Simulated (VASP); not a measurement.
# RuW (P-6m2) in VASP: single point with r2SCAN

Aim: the single point of RuW with r2SCAN.

Program: VASP 6.6.1. These are calculated values, not measurements. Logs are shortened: lines on timing, memory, paths and dates and some standing lists are left out, and cuts for length are marked.

### Step 1. The cell of the first run

Symmetry: P-6m2, No. 187, hexagonal system. The conventional cell has a = 2.767 Å, b = 2.767 Å, c = 4.462 Å, α = 90.00°, β = 90.00°, γ = 120.00°. Ru (site symmetry -6m2) has 6 W at 2.74 Å and 6 Ru at 2.77 Å within 3.6 Å. W (site symmetry -6m2) has 6 Ru at 2.74 Å and 6 W at 2.77 Å within 3.6 Å.

### Step 2. Single point, r2SCAN

The input, POSCAR:

```
RuW
1.0
    2.7668085886      0.0000000000      0.0000000000
   -1.3834042943      2.3961265251      0.0000000000
    0.0000000000      0.0000000000      4.4622399400
Ru W
1 1
Direct
    0.0000000000      0.0000000000      0.5000000000
    0.6666666700      0.3333333300      0.0000000000
```

The input, INCAR.step1:

```
SYSTEM = RuW
PREC = Accurate
ENCUT = 620
ISMEAR = 0
SIGMA = 0.1
LREAL = .FALSE.
LASPH = .TRUE.
NELM = 120
NBANDS = 22
GGA = PE
ALGO = Normal
EDIFF = 1E-5
LWAVE = .TRUE.
LCHARG = .FALSE.
GGA_COMPAT = .FALSE.
```

The input, INCAR.step2:

```
SYSTEM = RuW
PREC = Accurate
ENCUT = 620
EDIFF = 1E-6
ISMEAR = 0
SIGMA = 0.1
LREAL = .FALSE.
LASPH = .TRUE.
NELM = 120
ALGO = Normal
ISIF = 2
LWAVE = .FALSE.
LCHARG = .FALSE.
METAGGA = R2SCAN
LMIXTAU = .TRUE.
NBANDS = 22
ISTART = 1
GGA_COMPAT = .FALSE.
```

The input, KPOINTS:

```
regular mesh
0
G
  9 9 4
  0 0 0
```

Potentials or basis: VASP PAW PBE potentials, release 64 (Ru_sv, W_sv).

Launch:

```console
> cat potpaw_PBE.64/Ru_sv/POTCAR potpaw_PBE.64/W_sv/POTCAR > POTCAR
> cp INCAR.step1 INCAR
> mpirun -np 1 vasp_std > vasp.out
> cp INCAR.step2 INCAR
> mpirun -np 1 vasp_std > vasp.out
```

OUTCAR:

```text
SYSTEM = RuW
   PREC = Accurate
   ENCUT = 620
   EDIFF = 1E-6
   ISMEAR = 0
   LREAL = .FALSE.
   LASPH = .TRUE.
   NELM = 120
   ISIF = 2
   METAGGA = R2SCAN
   ISTART = 1

 ion  position               nearest neighbor table
   1  0.000  0.000  0.500-   2 2.74   2 2.74   2 2.74   2 2.74   2 2.74   2 2.74
   2  0.667  0.333  0.000-   1 2.74   1 2.74   1 2.74   1 2.74   1 2.74   1 2.74

  LATTYP: Found a hexagonal cell.
 ALAT       =     2.7668085886
 C/A-ratio  =     1.6127750790

  Lattice vectors:

 A1 = (   2.7668085886,   0.0000000000,   0.0000000000)
 A2 = (  -1.3834042943,   2.3961265251,   0.0000000000)
 A3 = (   0.0000000000,   0.0000000000,   4.4622399400)

Analysis of symmetry for initial positions (statically):
=====================================================================
 Subroutine PRICEL returns:
 Original cell was already a primitive cell.

 Routine SETGRP: Setting up the symmetry group for a
 hexagonal supercell.

 Subroutine GETGRP returns: Found 12 space group operations
 (whereof 12 operations were pure point group operations)
 out of a pool of 24 trial point group operations.

The static configuration has the point symmetry D_3h.

Analysis of symmetry for dynamics (positions and initial velocities):
=====================================================================
 Subroutine PRICEL returns:
 Original cell was already a primitive cell.

 Routine SETGRP: Setting up the symmetry group for a
 hexagonal supercell.

 Subroutine GETGRP returns: Found 12 space group operations
 (whereof 12 operations were pure point group operations)
 out of a pool of 24 trial point group operations.

The dynamic configuration has the point symmetry D_3h.

 Subroutine INISYM returns: Found 12 space group operations
 (whereof 12 operations are pure point group operations),
 and found     1 'primitive' translations

----------------------------------------------------------------------------------------

                                     Primitive cell

  volume of cell :      29.5830

  direct lattice vectors                    reciprocal lattice vectors
     2.766808589  0.000000000  0.000000000     0.361427243  0.208670116  0.000000000
    -1.383404294  2.396126525  0.000000000     0.000000000  0.417340232  0.000000000
     0.000000000  0.000000000  4.462239940     0.000000000  0.000000000  0.224102696

  length of vectors
     2.766808589  2.766808589  4.462239940     0.417340232  0.417340232  0.224102696

[... 78 lines left out ...]
   ENCUT  =  620.0 eV  45.57 Ry    6.75 a.u.   5.62  5.62  9.06*2*pi/ulx,y,z
   NELM   =    120;   NELMIN=  2; NELMDL=  0     # of ELM steps
   EDIFF  = 0.1E-05   stopping-criterion for ELM
   LREAL  =      F    real-space projection
   EDIFFG = 0.1E-04   stopping-criterion for IOM
   NSW    =      0    number of steps for IOM
   IBRION =     -1    ionic relax: 0-MD 1-quasi-New 2-CG
   NFREE  =      0    steps in history (QN), initial steepest desc. (CG)
   ISIF   =      2    stress and relaxation
   ISYM   =      2    0-nonsym 1-usesym 2-fastsym
   POTIM  = 0.5000    time-step for ionic-motion
   TEBEG  =    0.0;   TEEND  =   0.0 temperature during run
   PSTRESS=    0.0 pullay stress
   NELECT =      30.0000    total number of electrons
   NUPDOWN=      -1.0000    fix difference up-down
   EMIN   =  10.00;   EMAX   =-10.00  energy-range for DOS
   EFERMI =   0.00;   METHOD = LEGACY
   ISMEAR =     0;   SIGMA  =   0.10  broadening in eV -4-tet -1-fermi 0-gaus
   EFERMI_NEDOS =   21; number of points for ismear=-14 and -15
   IALGO  =     38    algorithm
   IMIX   =      4    mixing-type and parameters
     AMIX     =   0.40;   BMIX     =  1.00
     AMIX_MAG =   1.60;   BMIX_MAG =  1.00
  volume/ion in A,a.u.               =      14.79        99.82
  Fermi-wavevector in a.u.,A,eV,Ry     =   1.644755  3.108137 36.806757  2.705220
  Thomas-Fermi vector in A             =   2.734668
   LORBIT       =      0    0 simple, 1 ext, 2 COOP (PROOUT), +10 PAW based schemes
   METAGGA = R2SCAN    functional components
   LHFCALC =     F    Hartree Fock is set to
   AEXX    =    0.0000 exact exchange contribution
   IVDW    =     0    specifies the selected vdW correction
   LEPSILON=     F    determine dielectric tensor
   LRPA    =     F    only Hartree local field effects (RPA)
 non-spin polarized calculation
 Gauss-broadening in eV      SIGMA  =   0.10
  energy-cutoff  :      620.00
  volume of cell :       29.58
 maximum number of plane-waves:      1087
 NGX is ok and might be reduce to    24
   NGX = 11   NGY = 11   NGZ = 19

 number of electron      29.9999998 magnetization

 Free energy of the ion-electron system (eV)
  ---------------------------------------------------
  ext. energy  EPLUGINS =         0.00000000
  ---------------------------------------------------
  free energy    TOTEN  =       -76.54725188 eV

  energy without entropy =      -76.53552903  energy(sigma->0) =      -76.54139046

 E-fermi :  12.4957     XC(G=0): -15.1847

 val. band max:       12.4827095756   @ k =   0.2222   0.1111   0.5000
 cond. band min:      12.5347000015   @ k =   0.3333   0.3333   0.5000
 fundamental gap:      0.0519904259
 Fermi energy:        12.4957470155

 k-point     1 :       0.0000    0.0000    0.0000
  band No.  band energies     occupation
      1     -63.0773      2.00000
      2     -62.2091      2.00000
      3     -31.4464      2.00000
      4     -31.1239      2.00000
      5     -31.1239      2.00000
      6     -26.6660      2.00000
[... 589 lines left out ...]
     21      22.3574      0.00000
     22      24.8725      0.00000

 [... further k-points ...]

------------------------ aborting loop because EDIFF is reached ----------------------------------------

  FORCE on cell =-STRESS in cart. coord.  units (eV):
  Direction    XX          YY          ZZ          XY          YZ          ZX
  --------------------------------------------------------------------------------------
  -------------------------------------------------------------------------------------
  Total       -0.1041011     -0.1041011     -0.0300033     -0.0000000      0.0000000      0.0000000
  in kB       -5.6379860     -5.6379860     -1.6249403     -0.0000000      0.0000000      0.0000000
  external PRESSURE =      -4.3003041 kB  Pullay stress =       0.0000000 kB

 VOLUME and BASIS-vectors are now :
 -----------------------------------------------------------------------------
  energy-cutoff  :      620.00
  volume of cell :       29.58
      direct lattice vectors                 reciprocal lattice vectors
     2.766808589  0.000000000  0.000000000     0.361427243  0.208670116  0.000000000
    -1.383404294  2.396126525  0.000000000     0.000000000  0.417340232  0.000000000
     0.000000000  0.000000000  4.462239940     0.000000000  0.000000000  0.224102696

 POSITION                                       TOTAL-FORCE (eV/Angst)
 -----------------------------------------------------------------------------------
      0.00000      0.00000      2.23112         0.000000     -0.000000      0.000000
      1.38340      0.79871      0.00000        -0.000000      0.000000      0.000000
 -----------------------------------------------------------------------------------
    total drift:                               -0.000013      0.000008      0.000000

  FREE ENERGIE OF THE ION-ELECTRON SYSTEM (eV)
  ---------------------------------------------------
  free  energy   TOTEN  =       -76.5472518792 eV

  energy  without entropy=      -76.5355290341  energy(sigma->0) =      -76.54139046
```

OSZICAR.step1:

```text
N       E                     dE             d eps       ncg     rms          rms(c)
DAV:   1     0.399437487282E+03    0.39944E+03   -0.20668E+04  1584   0.182E+03
DAV:   2    -0.900386577356E+01   -0.40844E+03   -0.39535E+03  1754   0.552E+02
DAV:   3    -0.231023766259E+02   -0.14099E+02   -0.13664E+02  1876   0.106E+02
DAV:   4    -0.232502885374E+02   -0.14791E+00   -0.14784E+00  1764   0.116E+01
DAV:   5    -0.232521295655E+02   -0.18410E-02   -0.18410E-02  1854   0.131E+00    0.275E+01
DAV:   6    -0.223788626782E+02    0.87327E+00   -0.28954E+00  1836   0.152E+01    0.941E+00
DAV:   7    -0.229066720602E+02   -0.52781E+00   -0.48934E+00  1838   0.149E+01    0.782E+00
DAV:   8    -0.220415126523E+02    0.86516E+00   -0.26384E+00  1800   0.106E+01    0.124E+00
DAV:   9    -0.220351691415E+02    0.63435E-02   -0.52937E-02  1758   0.176E+00    0.529E-01
DAV:  10    -0.220337992267E+02    0.13699E-02   -0.40655E-03  1902   0.634E-01    0.153E-01
DAV:  11    -0.220337458493E+02    0.53377E-04   -0.35584E-04  1782   0.192E-01    0.492E-02
DAV:  12    -0.220337466881E+02   -0.83879E-06   -0.34527E-05  1624   0.637E-02
   1 F= -.22033747E+02 E0= -.22027620E+02  d E =-.122538E-01
```

Run time: 40 s. Hardware: 1 thread of Intel Xeon 6975P-C (Granite Rapids), shared host; peak memory 0.17 GiB.

Results:

| Quantity | Value |
| --- | --- |
| Free energy | -76.5473 eV |
| Pressure | -0.4 GPa |
| Band gap on the k mesh | zero (bands 15 and 16 overlap by 2.57 eV) |

Stress tensor (GPa, compression positive):
```
-0.56  0.00  0.00
 0.00 -0.56  0.00
 0.00  0.00 -0.16
```

Caveat: the PAW data sets were made with another functional, which shifts forces and pressure a little; spin-orbit coupling is left out, which moves the levels of the heavy elements.

The gap in the log of VASP goes by the Fermi energy; the results here count the filled bands.